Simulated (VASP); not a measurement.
# MnRh (Pm-3m) in VASP: further runs, part 2 of 2

VASP 6.6.1. The steps go on from the part before.

## 4. Single point, PBEsol, collinear spin, ferromagnetic start (10.83 Å³/atom)

Contents of INCAR:

```
ALGO = Fast ; EDIFF = 1E-6
ENCUT = 520 ; GGA = PS
ISIF = 2 ; ISMEAR = 0
ISPIN = 2 ; LASPH = True
LCHARG = True ; LELF = True
LMAXMIX = 4 ; LORBIT = 11
LREAL = False ; LVHAR = True
LWAVE = False ; MAGMOM = 2.45 0.7
NBANDS = 25 ; NELM = 150
NUPDOWN = 3.15 ; PREC = Accurate
SIGMA = 0.15
```

Contents of KPOINTS:

```
k-points
0
Gamma
  16 16 16
```

Contents of POSCAR:

```
MnRh
1.0
    2.7877011592      0.0000000000      0.0000000000
    0.0000000000      2.7877011592      0.0000000000
    0.0000000000      0.0000000000      2.7877011592
Mn Rh
1 1
Direct
    0.0000000000      0.0000000000      0.0000000000
    0.5000000000      0.5000000000      0.5000000000
```

Potentials or basis: VASP PAW PBE potentials, release 64 (Mn_pv, Rh_pv).

Command:

```console
$ cat potpaw_PBE.64/Mn_pv/POTCAR potpaw_PBE.64/Rh_pv/POTCAR > POTCAR
$ mpirun -np 1 vasp_std > vasp.out
```

OUTCAR:

```text
EDIFF = 1E-6
   ENCUT = 520
   GGA = PS
   ISIF = 2
   ISMEAR = 0
   ISPIN = 2
   LASPH = True
   LORBIT = 11
   LREAL = False
   NELM = 150
   NUPDOWN = 3.15
   PREC = Accurate

 ion  position               nearest neighbor table
   1  0.000  0.000  0.000-   2 2.41   2 2.41   2 2.41   2 2.41   2 2.41   2 2.41   2 2.41   2 2.41

   2  0.500  0.500  0.500-   1 2.41   1 2.41   1 2.41   1 2.41   1 2.41   1 2.41   1 2.41   1 2.41

  LATTYP: Found a simple cubic cell.
 ALAT       =     2.7877011592

  Lattice vectors:

 A1 = (   2.7877011592,   0.0000000000,   0.0000000000)
 A2 = (   0.0000000000,   2.7877011592,   0.0000000000)
 A3 = (   0.0000000000,   0.0000000000,   2.7877011592)

Analysis of symmetry for initial positions (statically):
=====================================================================
 Subroutine PRICEL returns:
 Original cell was already a primitive cell.

 Routine SETGRP: Setting up the symmetry group for a
 simple cubic supercell.

 Subroutine GETGRP returns: Found 48 space group operations
 (whereof 48 operations were pure point group operations)
 out of a pool of 48 trial point group operations.

The static configuration has the point symmetry O_h .

Analysis of symmetry for dynamics (positions and initial velocities):
=====================================================================
 Subroutine PRICEL returns:
 Original cell was already a primitive cell.

 Routine SETGRP: Setting up the symmetry group for a
 simple cubic supercell.

 Subroutine GETGRP returns: Found 48 space group operations
 (whereof 48 operations were pure point group operations)
 out of a pool of 48 trial point group operations.

The dynamic configuration has the point symmetry O_h .

Analysis of structural, dynamic, and magnetic symmetry:
=====================================================================
 Subroutine PRICEL returns:
 Original cell was already a primitive cell.

 Routine SETGRP: Setting up the symmetry group for a
 simple cubic supercell.

 Subroutine GETGRP returns: Found 48 space group operations
 (whereof 48 operations were pure point group operations)
 out of a pool of 48 trial point group operations.

The overall configuration has the point symmetry O_h .

 Subroutine INISYM returns: Found 48 space group operations
 (whereof 48 operations are pure point group operations),
 and found     1 'primitive' translations

----------------------------------------------------------------------------------------

                                     Primitive cell

  volume of cell :      21.6640

  direct lattice vectors                    reciprocal lattice vectors
     2.787701159  0.000000000  0.000000000     0.358718508  0.000000000  0.000000000
     0.000000000  2.787701159  0.000000000     0.000000000  0.358718508  0.000000000
     0.000000000  0.000000000  2.787701159     0.000000000  0.000000000  0.358718508

  length of vectors
     2.787701159  2.787701159  2.787701159     0.358718508  0.358718508  0.358718508

  position of ions in fractional coordinates (direct lattice)
     0.000000000  0.000000000  0.000000000
[... 62 lines left out ...]
   total plane-waves  NPLWV =  13824
   dimension x,y,z NGX =    24 NGY =   24 NGZ =   24
   dimension x,y,z NGXF=    48 NGYF=   48 NGZF=   48
   ions per type =               1   1
   NGX,Y,Z   is equivalent  to a cutoff of  14.31, 14.31, 14.31 a.u.
   NGXF,Y,Z  is equivalent  to a cutoff of  28.63, 28.63, 28.63 a.u.
 SYSTEM =  unknown system
   PREC   = accura    normal or accurate (medium, high low for compatibility)
   ISTART =      0    job   : 0-new  1-cont  2-samecut
   ICHARG =      2    charge: 1-file 2-atom 10-const
   ISPIN  =      2    spin polarized calculation?
   LNONCOLLINEAR =      F non collinear calculations
   LSORBIT =      F    spin-orbit coupling
   LASPH  =      T    aspherical Exc in radial PAW
   ENCUT  =  520.0 eV  38.22 Ry    6.18 a.u.   5.18  5.18  5.18*2*pi/ulx,y,z
   NELM   =    150;   NELMIN=  2; NELMDL= -5     # of ELM steps
   EDIFF  = 0.1E-05   stopping-criterion for ELM
   LREAL  =      F    real-space projection
   EDIFFG = 0.1E-04   stopping-criterion for IOM
   NSW    =      0    number of steps for IOM
   IBRION =     -1    ionic relax: 0-MD 1-quasi-New 2-CG
   NFREE  =      0    steps in history (QN), initial steepest desc. (CG)
   ISIF   =      2    stress and relaxation
   ISYM   =      2    0-nonsym 1-usesym 2-fastsym
   POTIM  = 0.5000    time-step for ionic-motion
   TEBEG  =    0.0;   TEEND  =   0.0 temperature during run
   PSTRESS=    0.0 pullay stress
   NELECT =      28.0000    total number of electrons
   NUPDOWN=       3.1500    fix difference up-down
   EMIN   =  10.00;   EMAX   =-10.00  energy-range for DOS
   EFERMI =   0.00;   METHOD = LEGACY
   ISMEAR =     0;   SIGMA  =   0.15  broadening in eV -4-tet -1-fermi 0-gaus
   EFERMI_NEDOS =   21; number of points for ismear=-14 and -15
   IALGO  =     68    algorithm
   IMIX   =      4    mixing-type and parameters
     AMIX     =   0.40;   BMIX     =  1.00
     AMIX_MAG =   1.60;   BMIX_MAG =  1.00
  volume/ion in A,a.u.               =      10.83        73.10
  Fermi-wavevector in a.u.,A,eV,Ry     =   1.783260  3.369872 43.266739  3.180016
  Thomas-Fermi vector in A             =   2.847483
   LORBIT       =     11    0 simple, 1 ext, 2 COOP (PROOUT), +10 PAW based schemes
   GGA     = PS    functional components
   LHFCALC =     F    Hartree Fock is set to
   AEXX    =    0.0000 exact exchange contribution
   IVDW    =     0    specifies the selected vdW correction
   LEPSILON=     F    determine dielectric tensor
   LRPA    =     F    only Hartree local field effects (RPA)
 spin polarized calculation
 RMM-DIIS sequential band-by-band and
 Gauss-broadening in eV      SIGMA  =   0.15
  energy-cutoff  :      520.00
  volume of cell :       21.66
 maximum number of plane-waves:       624
 NGX is ok and might be reduce to    24
   NGX = 11   NGY = 11   NGZ = 11

 number of electron      28.0000007 magnetization       3.1500002

 Free energy of the ion-electron system (eV)
  ---------------------------------------------------
  ext. energy  EPLUGINS =         0.00000000
  ---------------------------------------------------
  free energy    TOTEN  =       -17.05963817 eV

  energy without entropy =      -17.03021249  energy(sigma->0) =      -17.04492533

 E-fermi :  13.9768     XC(G=0): -14.9499

 val. band max:       13.9745845528   @ k =   0.5000   0.5000   0.4375
 cond. band min:      13.7297040196   @ k =   0.4375   0.3750   0.0000
 fundamental gap:     -0.2448805332
 Fermi energy:        13.7238796109

 spin component 1

 k-point     1 :       0.0000    0.0000    0.0000
  band No.  band energies     occupation
      1     -35.5192      1.00000
      2     -35.5192      1.00000
      3     -35.5192      1.00000
      4     -33.4453      1.00000
      5     -33.4453      1.00000
      6     -33.4453      1.00000
[... 661 lines left out ...]
     24      34.5805      0.00000
     25      35.8980      0.00000

 [... further k-points ...]

 spin component 2

 k-point     1 :       0.0000    0.0000    0.0000
  band No.  band energies     occupation
      1     -33.3262      1.00000
      2     -33.3262      1.00000
      3     -33.3262      1.00000
      4     -32.4468      1.00000
      5     -32.4468      1.00000
      6     -32.4468      1.00000
[... 661 lines left out ...]
     24      34.9688      0.00000
     25      36.5261      0.00000

 [... further k-points ...]
[... 5 lines left out ...]
  --------------------------------------------------------------------------------------
  -------------------------------------------------------------------------------------
  Total        8.6279388      8.6279388      8.6279388      0.0000000      0.0000000     -0.0000000
  in kB      638.0856731    638.0856731    638.0856731      0.0000000      0.0000000     -0.0000000
  external PRESSURE =     638.0856731 kB  Pullay stress =       0.0000000 kB

 VOLUME and BASIS-vectors are now :
 -----------------------------------------------------------------------------
  energy-cutoff  :      520.00
  volume of cell :       21.66
      direct lattice vectors                 reciprocal lattice vectors
     2.787701159  0.000000000  0.000000000     0.358718508  0.000000000  0.000000000
     0.000000000  2.787701159  0.000000000     0.000000000  0.358718508  0.000000000
     0.000000000  0.000000000  2.787701159     0.000000000  0.000000000  0.358718508

 POSITION                                       TOTAL-FORCE (eV/Angst)
 -----------------------------------------------------------------------------------
      0.00000      0.00000      0.00000         0.000000      0.000000      0.000000
      1.39385      1.39385      1.39385         0.000000      0.000000      0.000000
 -----------------------------------------------------------------------------------
    total drift:                                0.000000      0.000000     -0.000000

  FREE ENERGIE OF THE ION-ELECTRON SYSTEM (eV)
  ---------------------------------------------------
  free  energy   TOTEN  =       -17.0596381720 eV

  energy  without entropy=      -17.0302124943  energy(sigma->0) =      -17.04492533

 total charge

# of ion       s       p       d       tot
------------------------------------------
    1        0.435   6.438   5.217  12.091
    2        0.502   6.438   7.294  14.233
--------------------------------------------------
tot          0.937  12.877  12.511  26.324

 magnetization (x)

# of ion       s       p       d       tot
------------------------------------------
    1        0.007   0.011   2.553   2.571
    2       -0.010  -0.009   0.538   0.518
--------------------------------------------------
tot         -0.003   0.001   3.091   3.089
```

Run time: 2.4 min. Hardware: 1 thread of Intel Xeon 8259CL, shared host; peak memory 0.26 GiB.

What came out:

```yaml
Free_energy: -17.0596 eV
Pressure: 63.8 GPa
Net_moment: 3.15 μB per cell
Site_moments: Mn +2.57; Rh +0.52 μB
Valence_electrons_inside_the_program's_atomic_spheres: Mn 12.09; Rh 14.23
```

Caveat: the cell stands under pressure; the PAW data sets were made with another functional, which shifts forces and pressure a little; the total moment is fixed, so each spin has its own Fermi level.

## 5. Single point, PBEsol, collinear spin, ferromagnetic start (12.50 Å³/atom)

This run uses another cell than the first one, of 12.50 Å³/atom.

Contents of INCAR:

```
SYSTEM = MnRh
  ALGO = Fast
  EDIFF = 1E-7
  ENCUT = 520
  GGA = PS
  ISIF = 2
  ISMEAR = 0
  ISPIN = 2
  LASPH = .TRUE.
  LCHARG = .FALSE.
  LMAXMIX = 4
  LORBIT = 11
  LREAL = .FALSE.
  LWAVE = .FALSE.
  MAGMOM = 0.7 0.2
  NBANDS = 25
  NELM = 150
  NUPDOWN = 0.9
  PREC = Accurate
  SIGMA = 0.15
```

Contents of KPOINTS:

```
k-points
0
G
  16 16 16
  0 0 0
```

Contents of POSCAR:

```
MnRh
1.0
    2.9239397623      0.0000000000      0.0000000000
    0.0000000000      2.9239397623      0.0000000000
    0.0000000000      0.0000000000      2.9239397623
Mn Rh
1 1
Direct
    0.0000000000      0.0000000000      0.0000000000
    0.5000000000      0.5000000000      0.5000000000
```

Command:

```console
$ cat potpaw_PBE.64/Mn_pv/POTCAR potpaw_PBE.64/Rh_pv/POTCAR > POTCAR
$ mpirun -np 1 vasp_std > vasp.out
```

Wall time 78 s (1 thread of Intel Xeon 6975P-C (Granite Rapids), shared host); peak memory 0.26 GiB.

The run converged. Its results:

| Property | Result |
| --- | --- |
| Free energy | -17.1555 eV |
| Pressure | -2.5 GPa |
| Net moment | 0.90 μB per cell |
| Site moments | Mn +0.93; Rh -0.04 μB |
| Valence electrons inside the program's atomic spheres | Mn 11.80; Rh 13.89 |

Caveat: the PAW data sets were made with another functional, which shifts forces and pressure a little; the total moment is fixed, so each spin has its own Fermi level.

## 6. Summary

| fixed moment (μB) | cell | pressure (GPa) | moment (μB) |
| --- | --- | --- | --- |
| 3.6 | a = 2.788 Å, 2 atoms | 68.8 | 3.60 |
| 1.35 | a = 2.788 Å, 2 atoms | 50.3 | 1.35 |
| 3.15 | a = 2.788 Å, 2 atoms | 63.8 | 3.15 |
| 0.9 | a = 2.924 Å, 2 atoms | -2.5 | 0.90 |

Alike in all rows: task single point; level PBEsol; potentials or basis VASP PAW PBE potentials, release 64 (Mn_pv, Rh_pv); spin collinear, ferromagnetic start; k mesh 16 × 16 × 16; cutoff (eV) 520; smearing gaussian 0.15 eV.

Caveats: the PAW data sets were made with another functional, which shifts forces and pressure a little; the total moment is fixed, so each spin has its own Fermi level; the cell stands under pressure (at least some runs).

Total energies depend on the potentials used, so only differences within one code and one set of settings carry meaning.
